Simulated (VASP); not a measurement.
# Zn16HO16 (a cell with a defect) in VASP: further runs

Zn16HO16 (a cell with a defect) is run at these levels: HSE06; tasks: single point.

Everything below comes from runs of VASP 6.6.1. Logs are shortened: lines on timing, memory, paths and dates and some standing lists are left out, and cuts for length are marked.

### Step 1. The cell of the first run

The cell holds a defect, 33 atoms: a = 6.559 Å, b = 6.559 Å, c = 10.587 Å, α = 90.00°, β = 90.00°, γ = 120.00°.

### Step 2. Single point, HSE06

File POSCAR:

```
Zn16HO16
1.0
    6.5590399386      0.0000000000      0.0000000000
   -3.2795199693      5.6802952112      0.0000000000
    0.0000000000      0.0000000000     10.5865021100
Zn O H
16 16 1
Direct
    0.1662286344      0.3325417713      0.2509164855
    0.3162044722      0.1580671842     -0.0073163326
    0.1695924243      0.3393932066      0.7500102153
    0.3148721462      0.1574237212      0.5105722283
    0.1662162732      0.8336013829      0.2509243839
    0.3332193108      0.6665727090      0.0047677299
    0.1696008818      0.8301546867      0.7500235973
    0.3331800425      0.6665717630      0.4977075840
    0.6666411340      0.3332452718      0.1702632931
    0.8417553045      0.1580391861     -0.0073550503
    0.6665259593      0.3332409554      0.7579564525
    0.8422668442      0.1574773974      0.5105031973
    0.6672571784      0.8335822800      0.2509092202
    0.8417389223      0.6836199205     -0.0073381362
    0.6603859781      0.8301767856      0.7499962472
    0.8422938004      0.6848171979      0.5105369632
    0.3278754745      0.1638941621      0.1831000268
    0.1646292786      0.3294893987      0.4390524984
    0.3347981306      0.1673727630      0.6955516900
    0.1690536728      0.3382044513      0.9358886831
    0.3332179647      0.6665745970      0.1923645254
    0.1646350366      0.8351096584      0.4390614397
    0.3331950855      0.6665749459      0.6834058856
    0.1690401887      0.8307703341      0.9359029984
    0.8359834091      0.1638313383      0.1830437715
    0.6664315189      0.3332392644      0.4651076892
    0.8323792470      0.1673961931      0.6955002916
    0.6665721549      0.3332420305      0.9554478243
    0.8359525665      0.6720069298      0.1830698960
    0.6702644953      0.8351199686      0.4390455782
    0.8323884574      0.6649529360      0.6955257758
    0.6615804176      0.8307481281      0.9358739490
    0.6661967298      0.3332331906      0.3746251456
```

File INCAR.step1:

```
SYSTEM = Zn16HO16
PREC = Accurate ; ENCUT = 520
EDIFF = 1E-5 ; ISMEAR = -1
SIGMA = 0.01 ; LREAL = Auto
LASPH = .True. ; NELM = 60
ALGO = Normal ; ISIF = 2
LWAVE = .True. ; LCHARG = .False.
NBANDS = 166 ; GGA = PE
NELECT = 288.0 ; LUSENCCL = .False.
```

File INCAR.step2:

```
SYSTEM = Zn16HO16
PREC = Accurate ; ENCUT = 520
EDIFF = 1E-6 ; ISMEAR = -1
SIGMA = 0.01 ; LREAL = Auto
LASPH = .True. ; NELM = 60
ALGO = Normal ; ISIF = 2
LWAVE = .False. ; LCHARG = .False.
GGA = PE ; LHFCALC = .True.
HFSCREEN = 0.2079 ; PRECFOCK = Fast
NBANDS = 166 ; ISTART = 1
NELECT = 288.0 ; LUSENCCL = .False.
```

File KPOINTS:

```
Automatic mesh
0
Gamma
  1 1 1
  0 0 0
```

Potentials or basis: VASP PAW PBE potentials, release 64 (Zn, O, H).

Command:

```bash
cat potpaw_PBE.64/Zn/POTCAR potpaw_PBE.64/O/POTCAR potpaw_PBE.64/H/POTCAR > POTCAR
cp INCAR.step1 INCAR
mpirun -np 1 vasp_gam > vasp.out
cp INCAR.step2 INCAR
mpirun -np 1 vasp_gam > vasp.out
```

OUTCAR:

```text
SYSTEM = Zn16HO16
   PREC = Accurate
   ENCUT = 520
   EDIFF = 1E-6
   ISMEAR = -1
   LREAL = Auto
   LASPH = .True.
   NELM = 60
   ISIF = 2
   GGA = PE
   LHFCALC = .True.
   HFSCREEN = 0.2079
   PRECFOCK = Fast
   ISTART = 1
   NELECT = 288.0

 ion  position               nearest neighbor table
   1  0.166  0.333  0.251-  18 1.99  21 2.00  25 2.01  17 2.01
   2  0.316  0.158  0.993-  24 1.96  20 1.96  17 2.02  28 2.03   9 2.74
   3  0.170  0.339  0.750-  20 1.97  23 1.99  19 2.00  27 2.00
   4  0.315  0.157  0.511-  19 1.96  22 1.98  18 1.98  26 2.05
   5  0.166  0.834  0.251-  22 1.99  21 2.00  29 2.01  17 2.01
   6  0.333  0.667  0.005-  21 1.99  24 2.00  20 2.00  32 2.00
   7  0.170  0.830  0.750-  24 1.97  23 1.99  19 2.00  31 2.00
   8  0.333  0.667  0.498-  23 1.97  22 2.01  18 2.01  30 2.01
   9  0.667  0.333  0.170-  25 1.93  29 1.93  17 1.93  28 2.27  10 2.74  14 2.74   2 2.74
  10  0.842  0.158  0.993-  20 1.96  32 1.96  25 2.02  28 2.03   9 2.74
  11  0.667  0.333  0.758-  19 2.00  31 2.00  27 2.00  28 2.09
  12  0.842  0.157  0.511-  27 1.96  18 1.98  30 1.98  26 2.05
  13  0.667  0.834  0.251-  30 1.99  21 2.00  25 2.01  29 2.01
  14  0.842  0.684  0.993-  24 1.96  32 1.96  29 2.02  28 2.03   9 2.74
  15  0.660  0.830  0.750-  32 1.97  23 1.99  31 2.00  27 2.00
  16  0.842  0.685  0.511-  31 1.96  22 1.98  30 1.98  26 2.05
  17  0.328  0.164  0.183-   9 1.93   1 2.01   5 2.01   2 2.02
  18  0.165  0.329  0.439-  12 1.98   4 1.98   1 1.99   8 2.01
  19  0.335  0.167  0.696-   4 1.96  11 2.00   7 2.00   3 2.00
  20  0.169  0.338  0.936-  10 1.96   2 1.96   3 1.97   6 2.00
  21  0.333  0.667  0.192-   6 1.99   1 2.00   5 2.00  13 2.00
  22  0.165  0.835  0.439-  16 1.98   4 1.98   5 1.99   8 2.01
  23  0.333  0.667  0.683-   8 1.97  15 1.99   3 1.99   7 1.99
  24  0.169  0.831  0.936-  14 1.96   2 1.96   7 1.97   6 2.00
  25  0.836  0.164  0.183-   9 1.93  13 2.01   1 2.01  10 2.02
  26  0.666  0.333  0.465-  33 0.96   4 2.05  16 2.05  12 2.05
  27  0.832  0.167  0.696-  12 1.96  11 2.00  15 2.00   3 2.00
  28  0.667  0.333  0.955-   2 2.03  14 2.03  10 2.03  11 2.09   9 2.27
  29  0.836  0.672  0.183-   9 1.93  13 2.01   5 2.01  14 2.02
  30  0.670  0.835  0.439-  12 1.98  16 1.98  13 1.99   8 2.01
  31  0.832  0.665  0.696-  16 1.96  11 2.00  15 2.00   7 2.00
  32  0.662  0.831  0.936-  10 1.96  14 1.96  15 1.97   6 2.00
  33  0.666  0.333  0.375-  26 0.96

  LATTYP: Found a hexagonal cell.
 ALAT       =     6.5590399386
 C/A-ratio  =     1.6140322683

  Lattice vectors:

 A1 = (   6.5590399386,   0.0000000000,   0.0000000000)
 A2 = (  -3.2795199693,   5.6802952112,   0.0000000000)
 A3 = (   0.0000000000,   0.0000000000,  10.5865021100)

Analysis of symmetry for initial positions (statically):
=====================================================================
[... 180 lines left out ...]
   IMIX   =      1    mixing-type and parameters
     AMIX     =   0.40;   BMIX     =  1.00
     AMIX_MAG =   1.60;   BMIX_MAG =  1.00
  volume/ion in A,a.u.               =      11.95        80.66
  Fermi-wavevector in a.u.,A,eV,Ry     =   1.474182  2.785800 29.568352  2.173213
  Thomas-Fermi vector in A             =   2.588984
   LORBIT       =      0    0 simple, 1 ext, 2 COOP (PROOUT), +10 PAW based schemes
   GGA     = PE    functional components
   LHFCALC =     T    Hartree Fock is set to
   PRECFOCK=fast      Normal, Fast or Accurate (Low or Medium for compatibility)
   ENCUT4O =  -1.0   cutoff for four orbital integrals eV
   NKREDX  =     1    reduce k-point grid by
   NKREDY  =     1    reduce k-point grid by
   NKREDZ  =     1    reduce k-point grid by
   AEXX    =    0.2500 exact exchange contribution
   HFSCREEN=    0.2079 screening length (either q_TF or 0.3 A-1)
   HFSCREENC=   0.2079 screening length for correlation (either q_TF or 0.3 A-1)
   ENCUTFOCK=  -1.0 apply spherical cutoff to Coloumb kernel
   IVDW    =     0    specifies the selected vdW correction
   LEPSILON=     F    determine dielectric tensor
   LRPA    =     F    only Hartree local field effects (RPA)
 non-spin polarized calculation
  energy-cutoff  :      520.00
  volume of cell :      394.42
 maximum number of plane-waves:      5306
 NGX is ok and might be reduce to    50
  NGX = 28; NGY = 28; NGZ = 42

 number of electron     288.0000097 magnetization

 Free energy of the ion-electron system (eV)
  ---------------------------------------------------
  ext. energy  EPLUGINS =         0.00000000
  ---------------------------------------------------
  free energy    TOTEN  =      -183.32655688 eV

  energy without entropy =     -183.32655688  energy(sigma->0) =     -183.32655688

 E-fermi :   0.0630     XC(G=0):  -8.7058

 val. band max:       -0.2180078726   @ k =   0.0000   0.0000   0.0000
 cond. band min:       2.2699673406   @ k =   0.0000   0.0000   0.0000
 fundamental gap:      2.4879752132
 Fermi energy:         0.0629775819

 k-point     1 :       0.0000    0.0000    0.0000
  band No.  band energies     occupation
      1     -21.4152      2.00000
      2     -19.3462      2.00000
      3     -18.9944      2.00000
      4     -18.9594      2.00000
      5     -18.7122      2.00000
      6     -18.7122      2.00000
[... 148 lines left out ...]
    155       7.4000      0.00000
    156       7.5489      0.00000
 [bands above 156 left out]

------------------------ aborting loop because EDIFF is reached ----------------------------------------

  FORCE on cell =-STRESS in cart. coord.  units (eV):
  Direction    XX          YY          ZZ          XY          YZ          ZX
  --------------------------------------------------------------------------------------
  -------------------------------------------------------------------------------------
  Total       -2.7955293     -2.8043695    -11.1340426     -0.0065740     -0.0001139     -0.0142357
  in kB      -11.3556230    -11.3915322    -45.2272093     -0.0267039     -0.0004626     -0.0578265
  external PRESSURE =     -22.6581215 kB  Pullay stress =       0.0000000 kB

 VOLUME and BASIS-vectors are now :
 -----------------------------------------------------------------------------
  energy-cutoff  :      520.00
  volume of cell :      394.42
      direct lattice vectors                 reciprocal lattice vectors
     6.559039939  0.000000000  0.000000000     0.152461337  0.088023594 -0.000000000
    -3.279519969  5.680295211  0.000000000     0.000000000  0.176047188  0.000000000
     0.000000000  0.000000000 10.586502110     0.000000000 -0.000000000  0.094459907

 POSITION                                       TOTAL-FORCE (eV/Angst)
 -----------------------------------------------------------------------------------
     -0.00028      1.88894      2.65633        -0.000022     -0.003683      0.005017
      1.55561      0.89787     10.50905        -0.000364     -0.000142     -0.003593
     -0.00068      1.92785      7.93998         0.000043     -0.001787     -0.012412
      1.54898      0.89421      5.40517         0.006936      0.004003      0.003135
     -1.64359      4.73510      2.65641        -0.003074      0.001872      0.004892
     -0.00044      3.78633      0.05047         0.000099      0.000223      0.006436
[... 25 lines left out ...]
      1.61488      4.71889      9.90763        -0.022073     -0.012455     -0.000340
      3.27677      1.89286      3.96597         0.000092     -0.000057     -0.185486
 -----------------------------------------------------------------------------------
    total drift:                               -0.000155      0.000925      0.005456

  FREE ENERGIE OF THE ION-ELECTRON SYSTEM (eV)
  ---------------------------------------------------
  free  energy   TOTEN  =      -183.3265568840 eV

  energy  without entropy=     -183.3265568840  energy(sigma->0) =     -183.32655688
```

OSZICAR.step1:

```text
N       E                     dE             d eps       ncg     rms          rms(c)
DAV:   1     0.525584246651E+04    0.52558E+04   -0.13752E+05   348   0.288E+03
DAV:   2     0.119047202788E+04   -0.40654E+04   -0.38998E+04   332   0.832E+02
DAV:   3     0.514998667133E+01   -0.11853E+04   -0.11032E+04   354   0.324E+02
DAV:   4    -0.163595582543E+03   -0.16875E+03   -0.16600E+03   360   0.128E+02
DAV:   5    -0.170264428038E+03   -0.66688E+01   -0.66225E+01   376   0.252E+01    0.412E+01
DAV:   6    -0.139852861388E+03    0.30412E+02   -0.11671E+02   536   0.796E+01    0.245E+01
DAV:   7    -0.142457230701E+03   -0.26044E+01   -0.34325E+01   352   0.210E+01    0.155E+01
DAV:   8    -0.142965718637E+03   -0.50849E+00   -0.13973E+01   504   0.227E+01    0.686E+00
DAV:   9    -0.141934701138E+03    0.10310E+01   -0.39511E+00   576   0.157E+01    0.187E+00
DAV:  10    -0.141960393623E+03   -0.25692E-01   -0.11239E+00   400   0.332E+00    0.386E-01
DAV:  11    -0.141964457368E+03   -0.40637E-02   -0.51488E-02   384   0.152E+00    0.283E-01
DAV:  12    -0.141966512359E+03   -0.20550E-02   -0.58009E-03   440   0.915E-01    0.274E-01
DAV:  13    -0.141966446757E+03    0.65602E-04   -0.42294E-03   440   0.467E-01    0.795E-02
DAV:  14    -0.141966593075E+03   -0.14632E-03   -0.23101E-03   480   0.307E-01    0.606E-02
DAV:  15    -0.141966606375E+03   -0.13300E-04   -0.70983E-04   440   0.183E-01    0.185E-02
DAV:  16    -0.141966620047E+03   -0.13672E-04   -0.10361E-04   352   0.743E-02    0.192E-02
DAV:  17    -0.141966623121E+03   -0.30743E-05   -0.22262E-05   224   0.307E-02
   1 F= -.14196662E+03 E0= -.14196662E+03  d E =-.300969E-12
```

It took 6.3 min on 1 × NVIDIA H100 80GB with 1 thread of AMD EPYC 7R13 (Zen 3), shared host; peak memory 1.4 GiB.

What came out:

| Item | Value |
| --- | --- |
| Free energy | -183.3266 eV |
| Largest force | 0.185 eV/Å |

Forces in eV/Å, atoms in the order of the input:
```
Zn   0.000 -0.004  0.005
Zn   0.000  0.000 -0.004
Zn   0.000 -0.002 -0.012
Zn   0.007  0.004  0.003
Zn  -0.003  0.002  0.005
Zn   0.000  0.000  0.006
Zn  -0.001  0.001 -0.012
Zn   0.000  0.000 -0.012
Zn   0.000  0.000  0.016
Zn   0.000  0.000 -0.004
Zn   0.000  0.000  0.025
Zn  -0.007  0.004  0.003
Zn   0.003  0.002  0.005
Zn   0.000  0.000 -0.003
Zn   0.001  0.001 -0.013
Zn   0.000 -0.008  0.004
O   -0.028 -0.016  0.032
O   -0.001  0.016 -0.022
O   -0.001 -0.001  0.014
O    0.000  0.026  0.000
O    0.001  0.001 -0.008
O    0.014 -0.009 -0.022
O    0.000  0.000  0.003
O    0.023 -0.013  0.000
O    0.028 -0.017  0.032
O    0.000 -0.001  0.133
O    0.002 -0.001  0.015
O    0.000  0.000 -0.026
O    0.000  0.033  0.032
O   -0.014 -0.008 -0.022
O    0.000  0.002  0.014
O   -0.022 -0.012  0.000
H    0.000  0.000 -0.185
```

Caveat: the k points lie up to 1.11 Å⁻¹ apart, too coarse for converged energies, forces and pressures; the cell carries a net charge on a neutralising background, which shifts energy and pressure; the cell is charged against a uniform background, so pressure and absolute levels hang on convention; the PAW data sets were made with another functional, which shifts forces and pressure a little.

### Step 3. Single point, HSE06

File POSCAR:

```
Zn16HO16
1.0
    6.5590399400      0.0000000000      0.0000000000
   -3.2795199700      5.6802952100      0.0000000000
    0.0000000000      0.0000000000     10.5865021100
Zn O H
16 16 1
Direct
    0.1666666670      0.3333333330      0.2499835520
    0.3333333330      0.1666666670     -0.0000164480
    0.1666666670      0.3333333330      0.7499835520
    0.3333333330      0.1666666670      0.4999835520
    0.1666666670      0.8333333330      0.2499835520
    0.3333333330      0.6666666670     -0.0000164480
    0.1666666670      0.8333333330      0.7499835520
    0.3333333330      0.6666666670      0.4999835520
    0.6666666670      0.3333333330      0.2074765940
    0.8333333330      0.1666666670     -0.0000164480
    0.6666666670      0.3333333330      0.7499835520
    0.8333333330      0.1666666670      0.4999835520
    0.6666666670      0.8333333330      0.2499835520
    0.8333333330      0.6666666670     -0.0000164480
    0.6666666670      0.8333333330      0.7499835520
    0.8333333330      0.6666666670      0.4999835520
    0.3333333330      0.1666666670      0.1895214480
    0.1666666670      0.3333333330      0.4395214480
    0.3333333330      0.1666666670      0.6895214480
    0.1666666670      0.3333333330      0.9395214480
    0.3333333330      0.6666666670      0.1895214480
    0.1666666670      0.8333333330      0.4395214480
    0.3333333330      0.6666666670      0.6895214480
    0.1666666670      0.8333333330      0.9395214480
    0.8333333330      0.1666666670      0.1895214480
    0.6666666670      0.3333333330      0.4631364250
    0.8333333330      0.1666666670      0.6895214480
    0.6666666670      0.3333333330      0.9395214480
    0.8333333330      0.6666666670      0.1895214480
    0.6666666670      0.8333333330      0.4395214480
    0.8333333330      0.6666666670      0.6895214480
    0.6666666670      0.8333333330      0.9395214480
    0.6666670020      0.3333329980      0.3684454480
```

File INCAR.step1:

```
  PREC = Accurate
  ENCUT = 520
  EDIFF = 1E-5
  ISMEAR = -1
  SIGMA = 0.01
  LREAL = Auto
  LASPH = True
  NELM = 60
  ALGO = Normal
  ISIF = 2
  LWAVE = True
  LCHARG = False
  NBANDS = 166
  GGA = PE
  NELECT = 288.0
  LUSENCCL = False
```

File INCAR.step2:

```
  PREC = Accurate
  ENCUT = 520
  EDIFF = 1E-7
  ISMEAR = -1
  SIGMA = 0.01
  LREAL = Auto
  LASPH = True
  NELM = 60
  ALGO = Normal
  ISIF = 2
  LWAVE = False
  LCHARG = False
  GGA = PE
  LHFCALC = True
  HFSCREEN = 0.2079
  PRECFOCK = Fast
  NBANDS = 166
  ISTART = 1
  NELECT = 288.0
  LUSENCCL = False
```

File KPOINTS:

```
Automatic mesh
0
Gamma
  1 1 1
```

Potentials or basis: VASP PAW PBE potentials, release 64 (Zn, O, H).

Command:

```bash
cat potpaw_PBE.64/Zn/POTCAR potpaw_PBE.64/O/POTCAR potpaw_PBE.64/H/POTCAR > POTCAR
cp INCAR.step1 INCAR
mpirun -np 1 vasp_gam > vasp.out
cp INCAR.step2 INCAR
mpirun -np 1 vasp_gam > vasp.out
```

Wall time 7.8 min (1 × NVIDIA H100 80GB with 1 thread of AMD EPYC 7R13 (Zen 3), shared host); peak memory 1.4 GiB.

It converged, with:

| Item | Value |
| --- | --- |
| Free energy | -182.3475 eV |
| Largest force | 2.351 eV/Å |

Forces in eV/Å, atoms in the order of the input:
```
Zn   0.000  0.394  0.231
Zn  -0.378 -0.218 -0.731
Zn   0.000  0.049  0.105
Zn  -1.677 -0.968  1.112
Zn   0.341 -0.197  0.231
Zn   0.000  0.000 -0.152
Zn   0.043 -0.025  0.105
Zn   0.000  0.000  0.496
Zn   0.000  0.000 -1.920
Zn   0.378 -0.218 -0.731
Zn   0.000  0.000  0.107
Zn   1.677 -0.968  1.112
Zn  -0.341 -0.197  0.231
Zn   0.000  0.436 -0.731
Zn  -0.043 -0.025  0.105
Zn   0.000  1.936  1.112
O    0.080  0.046  0.202
O    0.000 -0.135 -0.396
O    0.101  0.058 -0.337
O    0.000 -0.104  0.164
O    0.000  0.000  0.077
O   -0.117  0.067 -0.396
O    0.000  0.000 -0.269
O   -0.090  0.052  0.164
O   -0.080  0.046  0.202
O    0.000  0.000 -2.294
O   -0.101  0.058 -0.337
O    0.000  0.000  0.554
O    0.000 -0.093  0.202
O    0.117  0.067 -0.396
O    0.000 -0.116 -0.337
O    0.090  0.052  0.164
H    0.000  0.000  2.351
```

Levels at points of the mesh, in eV from the Fermi level:
| k point | band 140 | band 141 | band 142 | band 143 | band 144 | band 145 | band 146 | band 147 | band 148 | band 149 |
| --- | --- | --- | --- | --- | --- | --- | --- | --- | --- | --- |
| (0.00, 0.00, 0.00) | -0.72 | -0.72 | -0.46 | -0.30 | -0.30 | 1.81 | 4.34 | 4.62 | 5.39 | 6.51 |

Caveat: the k points lie up to 1.11 Å⁻¹ apart, too coarse for converged energies, forces and pressures; the cell carries a net charge on a neutralising background, which shifts energy and pressure; the cell is charged against a uniform background, so pressure and absolute levels hang on convention; the PAW data sets were made with another functional, which shifts forces and pressure a little.
